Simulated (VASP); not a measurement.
# ZnPt3 (P4/mmm) in VASP: notebook, part 2 of 2

VASP 6.6.1. Earlier steps stand in the parts before.

## Step 3: Single point, PBEsol (volume 15.705 Å^3 an atom, c/a of the conventional cell 1.0271)

INCAR

```
  ALGO = Fast
  EDIFF = 1E-6
  ENCUT = 520
  GGA = PS
  ISIF = 2
  ISMEAR = 0
  LASPH = True
  LCHARG = False
  LREAL = False
  LWAVE = False
  NBANDS = 29
  NELM = 60
  PREC = Accurate
  SIGMA = 0.15
```

KPOINTS

```
k-points
0
Gamma
  12 12 12
```

POSCAR

```
ZnPt3
1.0
    3.9399895288      0.0000000000      0.0000000000
    0.0000000000      3.9399895288      0.0000000000
    0.0000000000      0.0000000000      4.0467632450
Zn Pt
1 3
Direct
    0.0000000000      0.0000000000      0.0000000000
    0.0000000000      0.5000000000      0.5000000000
    0.5000000000      0.0000000000      0.5000000000
    0.5000000000      0.5000000000      0.0000000000
```

Potentials or basis: VASP PAW PBE potentials, release 64 (Zn, Pt).

Launch:

```sh
$ cat potpaw_PBE.64/Zn/POTCAR potpaw_PBE.64/Pt/POTCAR > POTCAR
$ mpirun -np 1 vasp_std > vasp.out
```

OUTCAR:

```text
EDIFF = 1E-6
   ENCUT = 520
   GGA = PS
   ISIF = 2
   ISMEAR = 0
   LASPH = True
   LREAL = False
   NELM = 60
   PREC = Accurate

 ion  position               nearest neighbor table
   1  0.000  0.000  0.000-   4 2.79   4 2.79   4 2.79   4 2.79   3 2.82   2 2.82   3 2.82   2 2.82
                             3 2.82   2 2.82   3 2.82   2 2.82
   2  0.000  0.500  0.500-   3 2.79   3 2.79   3 2.79   3 2.79   4 2.82   1 2.82   1 2.82   1 2.82
                             4 2.82   4 2.82   4 2.82   1 2.82
   3  0.500  0.000  0.500-   2 2.79   2 2.79   2 2.79   2 2.79   4 2.82   1 2.82   4 2.82   4 2.82
                             1 2.82   4 2.82   1 2.82   1 2.82
   4  0.500  0.500  0.000-   1 2.79   1 2.79   1 2.79   1 2.79   3 2.82   2 2.82   3 2.82   3 2.82
                             3 2.82   2 2.82   2 2.82   2 2.82

  LATTYP: Found a simple tetragonal cell.
 ALAT       =     3.9399895288
 C/A-ratio  =     1.0271000000

  Lattice vectors:

 A1 = (   3.9399895288,   0.0000000000,   0.0000000000)
 A2 = (   0.0000000000,   3.9399895288,   0.0000000000)
 A3 = (   0.0000000000,   0.0000000000,   4.0467632450)

Analysis of symmetry for initial positions (statically):
=====================================================================
 Subroutine PRICEL returns:
 Original cell was already a primitive cell.

 Routine SETGRP: Setting up the symmetry group for a
 simple tetragonal supercell.

 Subroutine GETGRP returns: Found 16 space group operations
 (whereof 16 operations were pure point group operations)
 out of a pool of 16 trial point group operations.

The static configuration has the point symmetry D_4h.

Analysis of symmetry for dynamics (positions and initial velocities):
=====================================================================
 Subroutine PRICEL returns:
 Original cell was already a primitive cell.

 Routine SETGRP: Setting up the symmetry group for a
 simple tetragonal supercell.

 Subroutine GETGRP returns: Found 16 space group operations
 (whereof 16 operations were pure point group operations)
 out of a pool of 16 trial point group operations.

The dynamic configuration has the point symmetry D_4h.

 Subroutine INISYM returns: Found 16 space group operations
 (whereof 16 operations are pure point group operations),
 and found     1 'primitive' translations

----------------------------------------------------------------------------------------

                                     Primitive cell

  volume of cell :      62.8200

  direct lattice vectors                    reciprocal lattice vectors
     3.939989529  0.000000000  0.000000000     0.253807781  0.000000000  0.000000000
     0.000000000  3.939989529  0.000000000     0.000000000  0.253807781  0.000000000
     0.000000000  0.000000000  4.046763245     0.000000000  0.000000000  0.247111071

  length of vectors
     3.939989529  3.939989529  4.046763245     0.253807781  0.253807781  0.247111071

  position of ions in fractional coordinates (direct lattice)
     0.000000000  0.000000000  0.000000000
     0.000000000  0.500000000  0.500000000
     0.500000000  0.000000000  0.500000000
     0.500000000  0.500000000  0.000000000

  ion indices of the primitive-cell ions
   primitive index   ion index
                 1           1
                 2           2
[... 30 lines left out ...]
            Coordinates               Weight
  0.000000  0.000000  0.000000      1.000000
  0.083333  0.000000  0.000000      4.000000
  0.166667  0.000000  0.000000      4.000000
  0.250000  0.000000  0.000000      4.000000
  0.333333  0.000000  0.000000      4.000000
  0.416667  0.000000  0.000000      4.000000
[... 16 lines left out ...]
  0.333333  0.333333  0.000000      4.000000
  0.416667  0.333333  0.000000      8.000000
 [... further k-points ...]
   k-points           NKPTS =    196   k-points in BZ     NKDIM =    196   number of bands    NBANDS=     29
   number of dos      NEDOS =    301   number of ions     NIONS =      4
   total plane-waves  NPLWV =  27000
   dimension x,y,z NGX =    30 NGY =   30 NGZ =   30
   dimension x,y,z NGXF=    60 NGYF=   60 NGZF=   60
   ions per type =               1   3
   NGX,Y,Z   is equivalent  to a cutoff of  12.66, 12.66, 12.32 a.u.
   NGXF,Y,Z  is equivalent  to a cutoff of  25.32, 25.32, 24.65 a.u.
 SYSTEM =  unknown system
   PREC   = accura    normal or accurate (medium, high low for compatibility)
   ISTART =      0    job   : 0-new  1-cont  2-samecut
   ICHARG =      2    charge: 1-file 2-atom 10-const
   ISPIN  =      1    spin polarized calculation?
   LNONCOLLINEAR =      F non collinear calculations
   LSORBIT =      F    spin-orbit coupling
   LASPH  =      T    aspherical Exc in radial PAW
   ENCUT  =  520.0 eV  38.22 Ry    6.18 a.u.   7.33  7.33  7.52*2*pi/ulx,y,z
   NELM   =     60;   NELMIN=  2; NELMDL= -5     # of ELM steps
   EDIFF  = 0.1E-05   stopping-criterion for ELM
   LREAL  =      F    real-space projection
   EDIFFG = 0.1E-04   stopping-criterion for IOM
   NSW    =      0    number of steps for IOM
   IBRION =     -1    ionic relax: 0-MD 1-quasi-New 2-CG
   NFREE  =      0    steps in history (QN), initial steepest desc. (CG)
   ISIF   =      2    stress and relaxation
   ISYM   =      2    0-nonsym 1-usesym 2-fastsym
   POTIM  = 0.5000    time-step for ionic-motion
   TEBEG  =    0.0;   TEEND  =   0.0 temperature during run
   PSTRESS=    0.0 pullay stress
   NELECT =      42.0000    total number of electrons
   NUPDOWN=      -1.0000    fix difference up-down
   EMIN   =  10.00;   EMAX   =-10.00  energy-range for DOS
   EFERMI =   0.00;   METHOD = LEGACY
   ISMEAR =     0;   SIGMA  =   0.15  broadening in eV -4-tet -1-fermi 0-gaus
   EFERMI_NEDOS =   21; number of points for ismear=-14 and -15
   IALGO  =     68    algorithm
   IMIX   =      4    mixing-type and parameters
     AMIX     =   0.40;   BMIX     =  1.00
     AMIX_MAG =   1.60;   BMIX_MAG =  1.00
  volume/ion in A,a.u.               =      15.70       105.98
  Fermi-wavevector in a.u.,A,eV,Ry     =   1.431502  2.705146 27.881030  2.049198
  Thomas-Fermi vector in A             =   2.551232
   LORBIT       =      0    0 simple, 1 ext, 2 COOP (PROOUT), +10 PAW based schemes
   GGA     = PS    functional components
   LHFCALC =     F    Hartree Fock is set to
   AEXX    =    0.0000 exact exchange contribution
   IVDW    =     0    specifies the selected vdW correction
   LEPSILON=     F    determine dielectric tensor
   LRPA    =     F    only Hartree local field effects (RPA)
 non-spin polarized calculation
 RMM-DIIS sequential band-by-band and
 Gauss-broadening in eV      SIGMA  =   0.15
  energy-cutoff  :      520.00
  volume of cell :       62.82
 maximum number of plane-waves:      1719
 NGX is ok and might be reduce to    30
   NGX = 15   NGY = 15   NGZ = 15

 number of electron      42.0000016 magnetization

 Free energy of the ion-electron system (eV)
  ---------------------------------------------------
  ext. energy  EPLUGINS =         0.00000000
  ---------------------------------------------------
  free energy    TOTEN  =       -23.52846389 eV

  energy without entropy =      -23.48366870  energy(sigma->0) =      -23.50606630

 E-fermi :   8.0628     XC(G=0): -12.9365

 val. band max:        8.0607861912   @ k =   0.3333   0.0000   0.3333
 cond. band min:       8.0655919536   @ k =   0.4167   0.4167   0.1667
 fundamental gap:      0.0048057624
 Fermi energy:         8.0627888039

 k-point     1 :       0.0000    0.0000    0.0000
  band No.  band energies     occupation
      1      -1.5027      2.00000
      2       1.0133      2.00000
      3       1.0163      2.00000
      4       1.2092      2.00000
      5       1.2232      2.00000
      6       1.2232      2.00000
[... 757 lines left out ...]
     28      17.6670      0.00000
     29      18.1969      0.00000

 [... further k-points ...]

------------------------ aborting loop because EDIFF is reached ----------------------------------------

  FORCE on cell =-STRESS in cart. coord.  units (eV):
  Direction    XX          YY          ZZ          XY          YZ          ZX
  --------------------------------------------------------------------------------------
  -------------------------------------------------------------------------------------
  Total       -5.7139626     -5.7139626     -6.5596833      0.0000000     -0.0000000      0.0000000
  in kB     -145.7303608   -145.7303608   -167.2998390      0.0000000     -0.0000000      0.0000000
  external PRESSURE =    -152.9201868 kB  Pullay stress =       0.0000000 kB

 VOLUME and BASIS-vectors are now :
 -----------------------------------------------------------------------------
  energy-cutoff  :      520.00
  volume of cell :       62.82
      direct lattice vectors                 reciprocal lattice vectors
     3.939989529  0.000000000  0.000000000     0.253807781  0.000000000  0.000000000
     0.000000000  3.939989529  0.000000000     0.000000000  0.253807781  0.000000000
     0.000000000  0.000000000  4.046763245     0.000000000  0.000000000  0.247111071

 POSITION                                       TOTAL-FORCE (eV/Angst)
 -----------------------------------------------------------------------------------
      0.00000      0.00000      0.00000         0.000000      0.000000      0.000000
      0.00000      1.96999      2.02338         0.000000      0.000000      0.000000
      1.96999      0.00000      2.02338         0.000000      0.000000      0.000000
      1.96999      1.96999      0.00000         0.000000      0.000000      0.000000
 -----------------------------------------------------------------------------------
    total drift:                                0.000000      0.000000     -0.000000

  FREE ENERGIE OF THE ION-ELECTRON SYSTEM (eV)
  ---------------------------------------------------
  free  energy   TOTEN  =       -23.5284638892 eV

  energy  without entropy=      -23.4836687048  energy(sigma->0) =      -23.50606630
```

Run time: 4 min. Hardware: 1 thread of Oxide Virtual Turin-like, shared host; peak memory 0.38 GiB.

Results:

* Free energy: -23.5285 eV
* Pressure: -15.3 GPa
* Band gap on the k mesh: zero (band 21 reaches 8.86 eV, above the bottom of band 22 at 7.64 eV)

Stress tensor (GPa, compression positive):
```
-14.57   0.00   0.00
  0.00 -14.57   0.00
  0.00   0.00 -16.73
```

Levels at points of the mesh, in eV from the Fermi level:
| k point | band 17 | band 18 | band 19 | band 20 | band 21 | band 22 | band 23 | band 24 | band 25 | band 26 |
| --- | --- | --- | --- | --- | --- | --- | --- | --- | --- | --- |
| (0.00, 0.00, 0.00) | -0.52 | 0.25 | 0.58 | 0.58 | 0.80 | 0.97 | 1.43 | 1.43 | 6.27 | 7.30 |
| (0.50, 0.00, 0.00) | -2.08 | -1.84 | -1.75 | -1.54 | -0.61 | 0.59 | 4.67 | 6.54 | 6.60 | 6.97 |
| (0.50, 0.50, 0.00) | -2.09 | -2.09 | -1.34 | -1.16 | -1.13 | 0.18 | 1.97 | 1.97 | 7.58 | 9.57 |
| (0.00, 0.00, 0.50) | -2.05 | -1.66 | -1.66 | -1.58 | -0.44 | 0.80 | 4.98 | 6.62 | 6.62 | 6.80 |
| (0.50, 0.00, 0.50) | -2.15 | -2.15 | -1.46 | -1.30 | -1.25 | 0.05 | 1.73 | 1.74 | 7.91 | 9.88 |
| (0.50, 0.50, 0.50) | -1.09 | -0.93 | -0.93 | -0.89 | -0.12 | 0.18 | 0.29 | 0.29 | 3.99 | 4.50 |

Caveat: the PAW data sets were made with another functional, which shifts forces and pressure a little; spin-orbit coupling is left out, which moves the levels of the heavy elements.
